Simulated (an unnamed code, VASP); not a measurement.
# As2S3 (Orpiment) in two plane-wave programs

Aim: how closely do two programs agree when they are given the same cell, functional and k mesh? The cell is taken from a series of runs on this material, whose earlier steps may have relaxed, scaled, displaced or heated it; both programs get it as it stands.

Main program and level: unnamed code; plane waves, with VASP 6.6.1 beside it; PBEsol with D3(BJ).

## 1. The starting structure

Symmetry: P2_1/c, No. 14, monoclinic system. The conventional cell has a = 3.836 Å, b = 9.016 Å, c = 12.059 Å, α = 90.00°, β = 108.04°, γ = 90.00°. Nearest to As lie 3 S at 2.29 to 2.33 Å. Nearest to As lie 3 S at 2.25 to 2.33 Å. Nearest to S lie 2 As at 2.25 to 2.29 Å. Nearest to S lie 2 As at 2.29 to 2.33 Å. S has 2 As at 2.33 Å nearest. Farther neighbours and most contacts between anions are not listed.

## 2. VASP: relaxation of cell and atoms, PBEsol with D3(BJ)

The relaxed volume is the usual yardstick between codes: in a stiff, nearly cubic crystal its relative difference is about their pressure difference at one cell divided by the bulk modulus.

Lines of VASP's logs that name or quote its potential files are left out.

Contents of INCAR:

```
SYSTEM = As2S3
PREC = Accurate
ENCUT = 500
EDIFF = 1E-07
NELM = 120
ISMEAR = 0
SIGMA = 0.02
LREAL = .FALSE.
ALGO = Normal
GGA = PS
IVDW = 12
NBANDS = 76
LORBIT = 11
LWAVE = .FALSE.
LCHARG = .FALSE.
ISIF = 3
IBRION = 2
NSW = 80
EDIFFG = -0.005
LASPH = .TRUE.
GGA_COMPAT = .FALSE.
NELMIN = 4
EFERMI = MIDGAP
KPAR = 4
```

Contents of POSCAR:

```
As2S3
1.0
    3.8363106689      0.0000000000     -0.0037479431
    0.0000000000      9.0159913588      0.0000000000
   -3.7236596460      0.0000000000     11.4691890424
As S
8 12
Direct
    0.3700403984      0.1877563373      0.2602986949
    0.6299596016      0.6877563373      0.2397013051
    0.6299596016      0.8122436627      0.7397013051
    0.3700403984      0.3122436627      0.7602986949
    0.1012067910      0.3265022750      0.4888843160
    0.8987932090      0.8265022750      0.0111156840
    0.8987932090      0.6734977250      0.5111156840
    0.1012067910      0.1734977250      0.9888843160
    0.8968695206      0.1104927186      0.3981697956
    0.1031304794      0.6104927186      0.1018302044
    0.1031304794      0.8895072814      0.6018302044
    0.8968695206      0.3895072814      0.8981697956
    0.3415908617      0.4127045341      0.3455544955
    0.6584091383      0.9127045341      0.1544455045
    0.6584091383      0.5872954659      0.6544455045
    0.3415908617      0.0872954659      0.8455544955
    0.5837860911      0.3005672449      0.1196339732
    0.4162139089      0.8005672449      0.3803660268
    0.4162139089      0.6994327551      0.8803660268
    0.5837860911      0.1994327551      0.6196339732
```

Contents of KPOINTS:

```
Automatic mesh
0
Gamma
8 4 2
0 0 0
```

PAW data sets: As and S (PBE family, release 64).

On the command line:

```bash
> mpirun -np 4 vasp_std
```

Numbers of over 12 decimals in the logs are rounded to 6 here.

Log:

```text
[banner, memory and clock lines left out]
running    4 mpi-ranks, on    1 nodes
 distrk:  each k-point on    1 cores,    4 groups
 distr:  one band on    1 cores,    1 groups

 POSCAR found type information on POSCAR AsS
 POSCAR found :  2 types and      20 ions
|                                                                             |
|               ----> ADVICE to this user running VASP <----                  |
|                                                                             |
|     You have a (more or less) 'large supercell' and for larger cells it     |
|     might be more efficient to use real-space projection operators.         |
|     Therefore, try LREAL= Auto in the INCAR file.                           |
|     Mind: For very accurate calculation, you might also keep the            |
|     reciprocal projection scheme (i.e. LREAL=.FALSE.).                      |
|                                                                             |

|                                                                             |
|               ----> ADVICE to this user running VASP <----                  |
|                                                                             |
|     You enforced a specific xc type in the INCAR file but a different       |
|     [... a line on the potential file left out ...]
|     I HOPE YOU KNOW WHAT YOU ARE DOING!                                     |
|                                                                             |

 LDA part: xc-table for (Slater+PW92), standard interpolation
 POSCAR, INCAR and KPOINTS ok, starting setup
 FFT: planning ... GRIDC
 FFT: planning ... GRID_SOFT
 FFT: planning ... GRID
 WAVECAR not read
 entering main loop
       N       E                     dE             d eps       ncg     rms          rms(c)
DAV:   1     0.555489225454E+03    0.55549E+03   -0.46452E+04  4560   0.124E+03
DAV:   2    -0.440338548421E+02   -0.59952E+03   -0.56944E+03  5736   0.214E+02
DAV:   3    -0.962546253981E+02   -0.52221E+02   -0.51106E+02  5440   0.645E+01
DAV:   4    -0.977196537650E+02   -0.14650E+01   -0.14504E+01  6040   0.113E+01
DAV:   5    -0.977579115830E+02   -0.38258E-01   -0.38172E-01  5696   0.186E+00    0.267E+01
DAV:   6    -0.958710389867E+02    0.18869E+01   -0.32284E+00  5276   0.558E+00    0.182E+01
DAV:   7    -0.957989522542E+02    0.72087E-01   -0.18660E+00  5392   0.348E+00    0.187E+00
DAV:   8    -0.957648755187E+02    0.34077E-01   -0.13529E-01  5588   0.119E+00    0.117E+00
DAV:   9    -0.957631118983E+02    0.17636E-02   -0.30536E-02  5440   0.484E-01    0.331E-01
DAV:  10    -0.957626217457E+02    0.49015E-03   -0.27625E-03  5708   0.175E-01    0.161E-01
DAV:  11    -0.957625654682E+02    0.56277E-04   -0.62911E-04  5536   0.816E-02    0.582E-02
DAV:  12    -0.957625631642E+02    0.23040E-05   -0.72146E-05  5568   0.297E-02    0.439E-02
DAV:  13    -0.957625625652E+02    0.59897E-06   -0.99619E-06  6040   0.105E-02    0.201E-02
DAV:  14    -0.957625629204E+02   -0.35519E-06   -0.29854E-06  5456   0.584E-03    0.705E-03
DAV:  15    -0.957625634614E+02   -0.54103E-06   -0.83766E-07  5384   0.245E-03    0.360E-03
DAV:  16    -0.957625636471E+02   -0.18567E-06   -0.11946E-07  3248   0.119E-03    0.126E-03
DAV:  17    -0.957625638295E+02   -0.18237E-06   -0.46399E-08  3216   0.684E-04    0.462E-04
DAV:  18    -0.957625638550E+02   -0.25500E-07   -0.12711E-08  3160   0.345E-04
   1 F= -.10172345E+03 E0= -.10172345E+03  d E =-.101723E+03
[... from here on, the cycles between the ionic steps are left out ...]
   2 F= -.10172340E+03 E0= -.10172340E+03  d E =0.533144E-04
   3 F= -.10172422E+03 E0= -.10172422E+03  d E =-.764504E-03
   4 F= -.10172422E+03 E0= -.10172422E+03  d E =-.764443E-03
   5 F= -.10172429E+03 E0= -.10172429E+03  d E =-.762020E-04
   6 F= -.10172437E+03 E0= -.10172437E+03  d E =-.150768E-03
   7 F= -.10172442E+03 E0= -.10172442E+03  d E =-.494457E-04
   8 F= -.10172446E+03 E0= -.10172446E+03  d E =-.981252E-04
 curvature:  -1.89 expect dE=-0.453E-04 dE for cont linesearch -0.460E-08
 trial: gam= 0.17268 g(F)=  0.132E-04 g(S)=  0.108E-04 ort =-0.868E-06 (trialstep = 0.684E+00)
 search vector abs. value=  0.329E-04
 bond charge predicted
       N       E                     dE             d eps       ncg     rms          rms(c)
DAV:   1    -0.957619388894E+02    0.90042E-04   -0.58068E-04  4644   0.654E-02    0.187E-02
DAV:   2    -0.957619388708E+02    0.18557E-07   -0.30986E-05  5600   0.167E-02    0.624E-03
DAV:   3    -0.957619378826E+02    0.98818E-06   -0.13425E-06  6028   0.374E-03    0.362E-03
DAV:   4    -0.957619375563E+02    0.32633E-06   -0.74730E-07  5312   0.258E-03    0.111E-03
DAV:   5    -0.957619375723E+02   -0.16004E-07   -0.99884E-08  2864   0.106E-03
   9 F= -.10172448E+03 E0= -.10172448E+03  d E =-.127932E-04
 trial-energy change:   -0.000013  1 .order   -0.000013   -0.000016   -0.000011
 step:   1.9575(harm=  1.9575)  dis= 0.00059  next Energy=  -101.724488 (dE=-0.233E-04)
 reached required accuracy - stopping structural energy minimisation
```

From OUTCAR (step 2):

```text
ion  position               nearest neighbor table
   1  0.370  0.188  0.260-  13 2.29   9 2.29  17 2.33
   2  0.630  0.688  0.240-  14 2.29  10 2.29  18 2.33
   3  0.630  0.812  0.740-  15 2.29  11 2.29  19 2.33
   4  0.370  0.312  0.760-  16 2.29  12 2.29  20 2.33
   5  0.101  0.327  0.489-   9 2.25  20 2.33  13 2.33
   6  0.899  0.827  0.011-  10 2.25  19 2.33  14 2.33
   7  0.899  0.673  0.511-  11 2.25  18 2.33  15 2.33
   8  0.101  0.173  0.989-  12 2.25  17 2.33  16 2.33
   9  0.897  0.110  0.398-   5 2.25   1 2.29
  10  0.103  0.610  0.102-   6 2.25   2 2.29
  11  0.103  0.890  0.602-   7 2.25   3 2.29
  12  0.897  0.390  0.898-   8 2.25   4 2.29
  13  0.342  0.413  0.346-   1 2.29   5 2.33
  14  0.658  0.913  0.154-   2 2.29   6 2.33
  15  0.658  0.587  0.654-   3 2.29   7 2.33
  16  0.342  0.087  0.846-   4 2.29   8 2.33
  17  0.584  0.301  0.120-   8 2.33   1 2.33
  18  0.416  0.801  0.380-   7 2.33   2 2.33
  19  0.416  0.699  0.880-   6 2.33   3 2.33
  20  0.584  0.199  0.620-   5 2.33   4 2.33

  LATTYP: Found a simple monoclinic cell.
 ALAT       =     3.8363124997
 B/A-ratio  =     2.3501712542
 C/A-ratio  =     2.9888061778
 COS(beta)  =    -0.0088478705

 Subroutine GETGRP returns: Found  4 space group operations
 (whereof  2 operations were pure point group operations)

The static configuration has the point symmetry S_2 .
 The point group associated with its full space group is C_2h.

 Found     30 irreducible k-points:

   k-points           NKPTS =     30   k-points in BZ     NKDIM =     30   number of bands    NBANDS=     76

   dimension x,y,z NGX =    28 NGY =   70 NGZ =   90
   dimension x,y,z NGXF=    56 NGYF=  140 NGZF=  180

   ENCUT  =  500.0 eV  36.75 Ry    6.06 a.u.   6.99 16.44 21.99*2*pi/ulx,y,z

   NELECT =     112.0000    total number of electrons

 k-points in reciprocal lattice and weights: Automatic mesh
   0.00000000  0.00000000  0.00000000       0.016
   0.12500000  0.00000000  0.00000000       0.031
   0.25000000  0.00000000  0.00000000       0.031
   0.37500000  0.00000000  0.00000000       0.031
   0.50000000  0.00000000  0.00000000       0.016
   0.00000000  0.25000000  0.00000000       0.031
   0.12500000  0.25000000  0.00000000       0.062
   0.25000000  0.25000000  0.00000000       0.062
   0.37500000  0.25000000  0.00000000       0.062
[...]
0.37500000  0.50000000  0.50000000       0.031
   0.50000000  0.50000000  0.50000000       0.016

 Edisp (eV)   -5.96244

 average (electrostatic) potential at core
       1 -50.0894       2 -50.0894       3 -50.0894       4 -50.0894       5 -50.1518
       6 -50.1518       7 -50.1518       8 -50.1518       9 -86.6046      10 -86.6046
      11 -86.6046      12 -86.6046      13 -86.6935      14 -86.6935      15 -86.6935
      16 -86.6935      17 -86.4857      18 -86.4857      19 -86.4857      20 -86.4857

 E-fermi :   5.4503

 k-point     1 :       0.0000    0.0000    0.0000
  band No.  band energies     occupation
    ...
     52       4.0386      2.00000
     53       4.0598      2.00000
     54       4.2815      2.00000
     55       4.4434      2.00000
     56       4.6962      2.00000
     57       6.0808      0.00000
     58       6.3970      0.00000
     59       6.5918      0.00000
     60       6.6308      0.00000
     61       6.7295      0.00000
    ...

 k-point     2 :       0.1250    0.0000    0.0000
  band No.  band energies     occupation
    ...
     52       4.2198      2.00000
     53       4.2354      2.00000
     54       4.3309      2.00000
     55       4.4013      2.00000
     56       4.5888      2.00000
     57       6.3701      0.00000
     58       6.5010      0.00000
     59       6.8808      0.00000
     60       6.9272      0.00000
     61       6.9870      0.00000
    ...

 k-point     3 :       0.2500    0.0000    0.0000
  band No.  band energies     occupation
    ...
     52       4.1250      2.00000
     53       4.1910      2.00000
     54       4.3426      2.00000
     55       4.3458      2.00000
     56       4.8478      2.00000
     57       6.4737      0.00000
     58       6.9452      0.00000
     59       6.9823      0.00000
     60       7.1197      0.00000
     61       7.3227      0.00000
    ...

 Edisp (eV)   -5.96254

  Total      -0.01490    -0.00426     0.03452     0.00000     0.00000     0.01045
  in kB      -0.06020    -0.01721     0.13950     0.00000     0.00000     0.04222
  external pressure =        0.02 kB  Pullay stress =        0.00 kB

  energy-cutoff  :      500.00
  volume of cell :      396.46
      direct lattice vectors                 reciprocal lattice vectors
     3.831855428  0.000000000 -0.004257302     0.261064212  0.000000000  0.084635496
     0.000000000  9.017883637  0.000000000     0.000000000  0.110890763  0.000000000
    -3.720849941  0.000000000 11.477226478     0.000096838  0.000000000  0.087160458

 POSITION                                       TOTAL-FORCE (eV/Angst)
 -----------------------------------------------------------------------------------
      0.44601      1.69231      2.98395        -0.002838      0.002370      0.003162
      1.52542      6.20126      2.75041         0.002838      0.002370     -0.003162
     -0.33501      7.32557      8.48902         0.002838     -0.002370     -0.003162
     -1.41441      2.81663      8.72256        -0.002838     -0.002370      0.003162
     -1.43437      2.94659      5.61189         0.000015     -0.001858     -0.002002
      3.40580      7.45553      0.12247        -0.000015     -0.001858      0.002002
      1.54537      6.07130      5.86108        -0.000015      0.001858      0.002002
     -3.29479      1.56235     11.35050         0.000015      0.001858     -0.002002
      1.95616      0.99580      4.56615        -0.000090     -0.000293     -0.000127
      0.01527      5.50475      1.16821         0.000090     -0.000293      0.000127
     -1.84515      8.02208      6.90682         0.000090      0.000293      0.000127
      0.09574      3.51314     10.30476        -0.000090      0.000293     -0.000127
      0.02457      3.72360      3.96474        -0.000551      0.000599     -0.000751
      1.94686      8.23254      1.76961         0.000551      0.000599      0.000751
      0.08644      5.29429      7.50823         0.000551     -0.000599      0.000751
     -1.83586      0.78535      9.70336        -0.000551     -0.000599     -0.000751
      1.79454      2.71128      1.37113        -0.000642     -0.000438     -0.002086
      0.17689      7.22022      4.36322         0.000642     -0.000438      0.002086
     -1.68354      6.30661     10.10183         0.000642      0.000438      0.002086
     -0.06588      1.79767      7.10975        -0.000642      0.000438     -0.002086
 -----------------------------------------------------------------------------------
    total drift:                               -0.000000     -0.000000      0.000000

  FREE ENERGIE OF THE ION-ELECTRON SYSTEM (eV)
  ---------------------------------------------------
  free  energy   TOTEN  =      -101.7244774896 eV

  energy  without entropy=     -101.7244774896  energy(sigma->0) =     -101.72447749

 reached required accuracy - stopping structural energy minimisation

 total charge
# of ion       s       p       d       tot
------------------------------------------
    1        1.345   1.221   0.093   2.659
    2        1.345   1.221   0.093   2.659
    3        1.345   1.221   0.093   2.659
    4        1.345   1.221   0.093   2.659
    5        1.335   1.237   0.093   2.665
    6        1.335   1.237   0.093   2.665
    7        1.335   1.237   0.093   2.665
    8        1.335   1.237   0.093   2.665
    9        1.376   2.280   0.000   3.656
   10        1.376   2.280   0.000   3.656
   11        1.376   2.280   0.000   3.656
   12        1.376   2.280   0.000   3.656
   13        1.362   2.292   0.000   3.654
   14        1.362   2.292   0.000   3.654
   15        1.362   2.292   0.000   3.654
   16        1.362   2.292   0.000   3.654
   17        1.369   2.271   0.000   3.639
   18        1.369   2.271   0.000   3.639
   19        1.369   2.271   0.000   3.639
   20        1.369   2.271   0.000   3.639
--------------------------------------------------
tot         27.146  37.201   0.746  65.094

[... 3 further parts left out ...]
```

## 3. The unnamed code: relaxation of cell and atoms, PBEsol with D3(BJ)

The unnamed code runs on its default PAW (the set named soft_2) files.

The same cell, functional, mesh and smearing now go to the unnamed code, which takes its cutoff from its data sets.

Contents of input.yaml:

```yaml
crystal:
  lattice:
    - [3.8363106689, 0.0, -0.0037479431]
    - [0.0, 9.0159913588, 0.0]
    - [-3.723659646, 0.0, 11.4691890424]
  atoms:
    - { symbol: As, position: [0.3700403984, 0.1877563373, 0.2602986949] }
    - { symbol: As, position: [0.6299596016, 0.6877563373, 0.2397013051] }
    - { symbol: As, position: [0.6299596016, 0.8122436627, 0.7397013051] }
    - { symbol: As, position: [0.3700403984, 0.3122436627, 0.7602986949] }
    - { symbol: As, position: [0.101206791, 0.326502275, 0.488884316] }
    - { symbol: As, position: [0.898793209, 0.826502275, 0.011115684] }
    - { symbol: As, position: [0.898793209, 0.673497725, 0.511115684] }
    - { symbol: As, position: [0.101206791, 0.173497725, 0.988884316] }
    - { symbol: S, position: [0.8968695206, 0.1104927186, 0.3981697956] }
    - { symbol: S, position: [0.1031304794, 0.6104927186, 0.1018302044] }
    - { symbol: S, position: [0.1031304794, 0.8895072814, 0.6018302044] }
    - { symbol: S, position: [0.8968695206, 0.3895072814, 0.8981697956] }
    - { symbol: S, position: [0.3415908617, 0.4127045341, 0.3455544955] }
    - { symbol: S, position: [0.6584091383, 0.9127045341, 0.1544455045] }
    - { symbol: S, position: [0.6584091383, 0.5872954659, 0.6544455045] }
    - { symbol: S, position: [0.3415908617, 0.0872954659, 0.8455544955] }
    - { symbol: S, position: [0.5837860911, 0.3005672449, 0.1196339732] }
    - { symbol: S, position: [0.4162139089, 0.8005672449, 0.3803660268] }
    - { symbol: S, position: [0.4162139089, 0.6994327551, 0.8803660268] }
    - { symbol: S, position: [0.5837860911, 0.1994327551, 0.6196339732] }
kpoints:
  mp_grid: { grid: [8, 4, 2] }
hamiltonian:
  xc: pbesol
  dispersion: d3bj
scf:
  occupations: { method: gaussian, width: 0.02 }
output:
  forces: true
  stress: true
  eigenvalues: true
relax:
  adjacent_minimum: "off"
  f_tol: 0.005
  max_steps: 80
  cell: { stress_tol: 0.05 }
```

On the command line:

```bash
> dft run input.yaml --threads 16 --pin off --max-ram 61440MiB --backend cuda --events-out ev --progress --plain --runs-dir out --max-vram 78GiB
```

Log:

```text
Engine: dft, aarch64-unknown-linux-gnu
Pseudopotentials: kind: paw
Pseudopotential: As, paw, valence charge 15, recommended cutoff 420 eV (normal), As.paw
Pseudopotential: S, paw, valence charge 6, recommended cutoff 420 eV (normal), S.paw
Functional definition: PBEsol
  exchange = pbesol_x
  correlation = pbesol_c
device memory: the entry about to start is reckoned to put 11.2 GiB on a device that reports 181.7 GiB free (of which the cap on the GPU budget leaves the run 78.0 GiB)
GPU FFT provider: cuFFT
GPU libraries: cuBLAS 13.8.1, cuFFT 12.4.0, cuSOLVER 12.3.2
GPU matrix products: emulated (plane waves: as basis.precision tells), large ones in fixed point in workspaces of 1.00 GiB
Crystal: 20 atoms, lattice volume = 396.572 Å³
Basis set: ecut = 420 eV, 7779 PW (Γ), exchange–correlation on 54×128×162 points (8 copies of the dense FFT grid, shifted against one another)
[...]
k-points: 30 of 64
[...]
- { symbol: S, position: [0.6584091383, 0.9127045341, 0.154446] }
    - { symbol: S, position: [0.658409, 0.5872954659, 0.654446] }
    - { symbol: S, position: [0.341591, 0.0872954659, 0.845554] }
    - { symbol: S, position: [0.5837860911, 0.3005672449, 0.119634] }
    - { symbol: S, position: [0.416214, 0.8005672449, 0.380366] }
    - { symbol: S, position: [0.416214, 0.6994327551, 0.880366] }
    - { symbol: S, position: [0.583786, 0.1994327551, 0.619634] }
```

Run time: 3.6 s. Hardware: 1 × NVIDIA GB200 (shared by up to 2 runs) with 16 threads of Arm Neoverse V2, shared host; peak memory 1.2 GiB.

## 4. Comparison

Known differences besides the potentials themselves: the data sets hold 192 valence electrons in the unnamed code (on its default PAW (the set named soft_2) files) and 112 in VASP; the cutoff is 420 eV in the unnamed code and 500 eV in VASP; the unnamed code makes its cores anew for this functional, VASP keeps those of its PBE data sets. Total energies have different zeros and are not compared.

Both answers:

```
                                         quantity  unnamed   VASP  difference
                                      volume (Å³)  396.57  396.46     +0.03 %
edge a after relaxation, in the typed setting (Å)   3.836   3.832     +0.11 %
edge b after relaxation, in the typed setting (Å)   9.016   9.018     -0.02 %
edge c after relaxation, in the typed setting (Å)  12.059  12.065     -0.06 %
```

## 5. What came out

```json
{
 "difference in edge a after relaxation, in the typed setting (relaxation of cell and atoms, PBEsol with D3(BJ))": "0.11 %"
}
```

What this shows: The difference in edge a after relaxation, in the typed setting is 0.11 % (relaxation of cell and atoms, PBEsol with D3(BJ)), within the 1.2 % picked in this series as the mark of a large difference, as far as the stopping tolerances let one tell. The data sets hold unlike numbers of valence electrons (192 in the unnamed code and 112 in VASP), so part of the differences may come from the potentials. 1 further pair of this series is not shown here. How closely two codes agree says nothing of how well the functional describes the real material.

[Lines on the potential files, build, host, timing and source positions are cut from VASP's logs without a mark.]

[Logs are printed without paths, hosts, clocks, repeated set-up lines and the standing remarks that a program may print on its own settings, such as how far it seeks lower states.]

[Hosts, paths, dates, database ids (printed as entryN), source tags and the programs' standing remarks are cut or masked in the printed files.]

[VASP runs that did not converge can be left out without a line of their own.]
